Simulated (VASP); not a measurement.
# TiRh3 (Pm-3m) in VASP: electric field gradients with r2SCAN

Aim: the electric field gradients of TiRh3 with r2SCAN.

Program: VASP 6.6.1. These are calculated values, not measurements. Logs are shortened: lines on timing, memory, paths and dates and some standing lists are left out, and cuts for length are marked.

## Step 1: The cell of the first run

Symmetry: Pm-3m, No. 221, cubic system. The conventional cell has a = 3.826 Å, b = 3.826 Å, c = 3.826 Å, α = 90.00°, β = 90.00°, γ = 90.00°. Within 3.6 Å of Ti (site symmetry m-3m) lie 12 Rh at 2.71 Å. Rh (site symmetry 4/mmm) has 4 Ti at 2.71 Å and 8 Rh at 2.71 Å within 3.6 Å.

## Step 2: Electric field gradients, r2SCAN

Input file POSCAR:

```
TiRh3
1.0
    3.8259703100      0.0000000000      0.0000000000
    0.0000000000      3.8259703100      0.0000000000
    0.0000000000      0.0000000000      3.8259703100
Ti Rh
1 3
Direct
    0.0000000000      0.0000000000      0.0000000000
    0.5000000000      0.5000000000      0.0000000000
    0.5000000000      0.0000000000      0.5000000000
    0.0000000000      0.5000000000      0.5000000000
```

Input file INCAR.step1:

```
SYSTEM = TiRh3
ALGO = Normal
EDIFF = 1E-5
ENCUT = 510
GGA = PE
GGA_COMPAT = .False.
ISMEAR = -1
LASPH = .True.
LCHARG = .False.
LREAL = .False.
LWAVE = .True.
NBANDS = 40
NELM = 120
PREC = Accurate
SIGMA = 0.05
```

Input file INCAR.step2:

```
SYSTEM = TiRh3
ALGO = Normal
EDIFF = 1E-8
ENCUT = 510
GGA_COMPAT = .False.
ISIF = 2
ISMEAR = -1
ISTART = 1
LASPH = .True.
LCHARG = .False.
LEFG = .True.
LMIXTAU = .True.
LREAL = .False.
LWAVE = .False.
METAGGA = R2SCAN
NBANDS = 40
NELM = 120
PREC = Accurate
SIGMA = 0.05
```

Input file KPOINTS:

```
k-points
0
Gamma
  10 10 10
  0 0 0
```

Potentials or basis: VASP PAW PBE potentials, release 64 (Ti_sv, Rh_sv_GW).

Launch:

```sh
> cat potpaw_PBE.64/Ti_sv/POTCAR potpaw_PBE.64/Rh_sv_GW/POTCAR > POTCAR
> cp INCAR.step1 INCAR
> mpirun -np 1 vasp_std > vasp.out
> cp INCAR.step2 INCAR
> mpirun -np 1 vasp_std > vasp.out
```

OUTCAR:

```text
SYSTEM = TiRh3
   EDIFF = 1E-8
   ENCUT = 510
   ISIF = 2
   ISMEAR = -1
   ISTART = 1
   LASPH = .True.
   LREAL = .False.
   METAGGA = R2SCAN
   NELM = 120
   PREC = Accurate

 ion  position               nearest neighbor table
   1  0.000  0.000  0.000-   2 2.71   3 2.71   4 2.71   3 2.71   4 2.71   2 2.71   4 2.71   4 2.71
                             2 2.71   3 2.71   3 2.71   2 2.71
   2  0.500  0.500  0.000-   1 2.71   1 2.71   1 2.71   1 2.71
   3  0.500  0.000  0.500-   1 2.71   1 2.71   1 2.71   1 2.71
   4  0.000  0.500  0.500-   1 2.71   1 2.71   1 2.71   1 2.71

  LATTYP: Found a simple cubic cell.
 ALAT       =     3.8259703100

  Lattice vectors:

 A1 = (   3.8259703100,   0.0000000000,   0.0000000000)
 A2 = (   0.0000000000,   3.8259703100,   0.0000000000)
 A3 = (   0.0000000000,   0.0000000000,   3.8259703100)

Analysis of symmetry for initial positions (statically):
=====================================================================
 Subroutine PRICEL returns:
 Original cell was already a primitive cell.

 Routine SETGRP: Setting up the symmetry group for a
 simple cubic supercell.

 Subroutine GETGRP returns: Found 48 space group operations
 (whereof 48 operations were pure point group operations)
 out of a pool of 48 trial point group operations.

The static configuration has the point symmetry O_h .

Analysis of symmetry for dynamics (positions and initial velocities):
=====================================================================
 Subroutine PRICEL returns:
 Original cell was already a primitive cell.

 Routine SETGRP: Setting up the symmetry group for a
 simple cubic supercell.

 Subroutine GETGRP returns: Found 48 space group operations
 (whereof 48 operations were pure point group operations)
 out of a pool of 48 trial point group operations.

The dynamic configuration has the point symmetry O_h .

 Subroutine INISYM returns: Found 48 space group operations
 (whereof 48 operations are pure point group operations),
 and found     1 'primitive' translations

----------------------------------------------------------------------------------------

                                     Primitive cell

  volume of cell :      56.0047

  direct lattice vectors                    reciprocal lattice vectors
     3.825970310  0.000000000  0.000000000     0.261371605  0.000000000  0.000000000
     0.000000000  3.825970310  0.000000000     0.000000000  0.261371605  0.000000000
     0.000000000  0.000000000  3.825970310     0.000000000  0.000000000  0.261371605

  length of vectors
     3.825970310  3.825970310  3.825970310     0.261371605  0.261371605  0.261371605

  position of ions in fractional coordinates (direct lattice)
     0.000000000  0.000000000  0.000000000
     0.500000000  0.500000000  0.000000000
     0.500000000  0.000000000  0.500000000
     0.000000000  0.500000000  0.500000000

  ion indices of the primitive-cell ions
   primitive index   ion index
                 1           1
                 2           2
                 3           3
                 4           4

----------------------------------------------------------------------------------------

 KPOINTS: k-points

Automatic generation of k-mesh.
 Grid dimensions read from file:
 generate k-points for:   10   10   10

 Generating k-lattice:

  Cartesian coordinates                     Fractional coordinates (reciprocal lattice)
     0.026137160  0.000000000  0.000000000     0.100000000  0.000000000  0.000000000
     0.000000000  0.026137160  0.000000000     0.000000000  0.100000000  0.000000000
     0.000000000  0.000000000  0.026137160     0.000000000  0.000000000  0.100000000
[... 40 lines left out ...]
   number of dos      NEDOS =    301   number of ions     NIONS =      4
   total plane-waves  NPLWV =  21952
   dimension x,y,z NGX =    28 NGY =   28 NGZ =   28
   dimension x,y,z NGXF=    56 NGYF=   56 NGZF=   56
   ions per type =               1   3
   NGX,Y,Z   is equivalent  to a cutoff of  12.17, 12.17, 12.17 a.u.
   NGXF,Y,Z  is equivalent  to a cutoff of  24.33, 24.33, 24.33 a.u.
 SYSTEM =  TiRh3
   PREC   = accura    normal or accurate (medium, high low for compatibility)
   ISTART =      1    job   : 0-new  1-cont  2-samecut
   ICHARG =      0    charge: 1-file 2-atom 10-const
   ISPIN  =      1    spin polarized calculation?
   LNONCOLLINEAR =      F non collinear calculations
   LSORBIT =      F    spin-orbit coupling
   LASPH  =      T    aspherical Exc in radial PAW
   ENCUT  =  510.0 eV  37.48 Ry    6.12 a.u.   7.05  7.05  7.05*2*pi/ulx,y,z
   NELM   =    120;   NELMIN=  2; NELMDL=  0     # of ELM steps
   EDIFF  = 0.1E-07   stopping-criterion for ELM
   LREAL  =      F    real-space projection
   EDIFFG = 0.1E-06   stopping-criterion for IOM
   NSW    =      0    number of steps for IOM
   IBRION =     -1    ionic relax: 0-MD 1-quasi-New 2-CG
   NFREE  =      0    steps in history (QN), initial steepest desc. (CG)
   ISIF   =      2    stress and relaxation
   ISYM   =      2    0-nonsym 1-usesym 2-fastsym
   POTIM  = 0.5000    time-step for ionic-motion
   TEBEG  =    0.0;   TEEND  =   0.0 temperature during run
   PSTRESS=    0.0 pullay stress
   NELECT =      63.0000    total number of electrons
   NUPDOWN=      -1.0000    fix difference up-down
   EMIN   =  10.00;   EMAX   =-10.00  energy-range for DOS
   EFERMI =   0.00;   METHOD = LEGACY
   ISMEAR =    -1;   SIGMA  =   0.05  broadening in eV -4-tet -1-fermi 0-gaus
   EFERMI_NEDOS =   21; number of points for ismear=-14 and -15
   IALGO  =     38    algorithm
   IMIX   =      4    mixing-type and parameters
     AMIX     =   0.40;   BMIX     =  1.00
     AMIX_MAG =   1.60;   BMIX_MAG =  1.00
  volume/ion in A,a.u.               =      14.00        94.48
  Fermi-wavevector in a.u.,A,eV,Ry     =   1.702603  3.217453 39.441348  2.898857
  Thomas-Fermi vector in A             =   2.782343
   LORBIT       =      0    0 simple, 1 ext, 2 COOP (PROOUT), +10 PAW based schemes
   METAGGA = R2SCAN    functional components
   LHFCALC =     F    Hartree Fock is set to
   AEXX    =    0.0000 exact exchange contribution
   IVDW    =     0    specifies the selected vdW correction
   LEPSILON=     F    determine dielectric tensor
   LRPA    =     F    only Hartree local field effects (RPA)
 non-spin polarized calculation
  energy-cutoff  :      510.00
  volume of cell :       56.00
 maximum number of plane-waves:      1492
   NGX = 15   NGY = 15   NGZ = 15

 number of electron      63.0000042 magnetization

 Free energy of the ion-electron system (eV)
  ---------------------------------------------------
  ext. energy  EPLUGINS =         0.00000000
  ---------------------------------------------------
  free energy    TOTEN  =       -85.47929673 eV

  energy without entropy =      -85.45180547  energy(sigma->0) =      -85.46555110

 E-fermi :  10.3094     XC(G=0): -14.7747

 val. band max:       10.3061804953   @ k =   0.2000   0.0000   0.0000
 cond. band min:      10.3131153466   @ k =   0.4000   0.3000   0.0000
 fundamental gap:      0.0069348513
 Fermi energy:        10.3094411138

 k-point     1 :       0.0000    0.0000    0.0000
  band No.  band energies     occupation
      1     -70.3786      2.00000
      2     -70.2635      2.00000
      3     -70.2635      2.00000
      4     -49.1021      2.00000
      5     -37.6607      2.00000
      6     -37.6607      2.00000
[... 1021 lines left out ...]
     39      17.4140      0.00000
     40      17.4800      0.00000

 [... further k-points ...]

------------------------ aborting loop because EDIFF is reached ----------------------------------------

  FORCE on cell =-STRESS in cart. coord.  units (eV):
  Direction    XX          YY          ZZ          XY          YZ          ZX
  --------------------------------------------------------------------------------------
  -------------------------------------------------------------------------------------
  Total       -1.1975701     -1.1975701     -1.1975701      0.0000000      0.0000000      0.0000000
  in kB      -34.2599513    -34.2599513    -34.2599513      0.0000000      0.0000000      0.0000000
  external PRESSURE =     -34.2599513 kB  Pullay stress =       0.0000000 kB

 VOLUME and BASIS-vectors are now :
 -----------------------------------------------------------------------------
  energy-cutoff  :      510.00
  volume of cell :       56.00
      direct lattice vectors                 reciprocal lattice vectors
     3.825970310  0.000000000  0.000000000     0.261371605  0.000000000  0.000000000
     0.000000000  3.825970310  0.000000000     0.000000000  0.261371605  0.000000000
     0.000000000  0.000000000  3.825970310     0.000000000  0.000000000  0.261371605

 POSITION                                       TOTAL-FORCE (eV/Angst)
 -----------------------------------------------------------------------------------
      0.00000      0.00000      0.00000         0.000000      0.000000      0.000000
      1.91299      1.91299      0.00000         0.000000      0.000000      0.000000
      1.91299      0.00000      1.91299         0.000000      0.000000      0.000000
      0.00000      1.91299      1.91299         0.000000      0.000000      0.000000
 -----------------------------------------------------------------------------------
    total drift:                                0.000000      0.000000      0.000000

  FREE ENERGIE OF THE ION-ELECTRON SYSTEM (eV)
  ---------------------------------------------------
  free  energy   TOTEN  =       -85.4792967282 eV

  energy  without entropy=      -85.4518054693  energy(sigma->0) =      -85.46555110

 Electric field gradients (V/A^2)
---------------------------------------------------------------------
 ion       V_xx      V_yy      V_zz      V_xy      V_xz      V_yz
---------------------------------------------------------------------
   1      -0.000    -0.000    -0.000     0.000    -0.000    -0.000
   2      16.831    16.831   -33.662    -0.000     0.000    -0.000
   3      16.831   -33.662    16.831    -0.000     0.000    -0.000
   4     -33.662    16.831    16.831    -0.000     0.000    -0.000
---------------------------------------------------------------------

 Electric field gradients after diagonalization (V/A^2)
 (convention: |V_zz| > |V_xx| > |V_yy|)
----------------------------------------------------------------------
 ion       V_xx      V_yy      V_zz     asymmetry (V_yy - V_xx)/ V_zz
----------------------------------------------------------------------
   1      -0.000    -0.000    -0.000      -0.048
   2      16.831    16.831   -33.662       0.000
   3      16.831    16.831   -33.662       0.000
   4      16.831    16.831   -33.662       0.000
----------------------------------------------------------------------

           NMR quadrupolar parameters

 Cq : quadrupolar parameter    Cq=e*Q*V_zz/h
 eta: asymmetry parameters     (V_yy - V_xx)/ V_zz
 Q  : nuclear electric quadrupole moment in mb (millibarn)
----------------------------------------------------------------------
 ion       Cq(MHz)       eta       Q (mb)
----------------------------------------------------------------------
   1      -0.000      -0.048       1.000
   2      -0.081       0.000       1.000
   3      -0.081       0.000       1.000
   4      -0.081       0.000       1.000
----------------------------------------------------------------------
```

Run time: 9.3 min. Hardware: 1 thread of Intel Xeon Platinum 8259CL at 2.50GHz (Skylake/Cascade Lake), shared host; peak memory 0.26 GiB.

Results:

| Item | Value |
| --- | --- |
| Free energy | -85.4793 eV |
| Pressure | -3.4 GPa |
| Band gap on the k mesh | zero (an odd number of electrons rules out a gap without spin polarisation) |
| Largest electric field gradient by atom | Ti -0.0; Rh -33.7 V/Å² |

Electric field gradients, principal values (V/Å²):
```
atom   least  middle  greatest (by size)
1 Ti   0.000   0.000               0.000
2 Rh  16.831  16.831             -33.662
3 Rh  16.831  16.831             -33.662
4 Rh  16.831  16.831             -33.662
```

Caveat: the cell stands under tension; without QUAD_EFG the Cq values of the log hold for a quadrupole moment of 1 mb, not for the nuclei; the PAW data sets were made with another functional, which shifts forces and pressure a little.
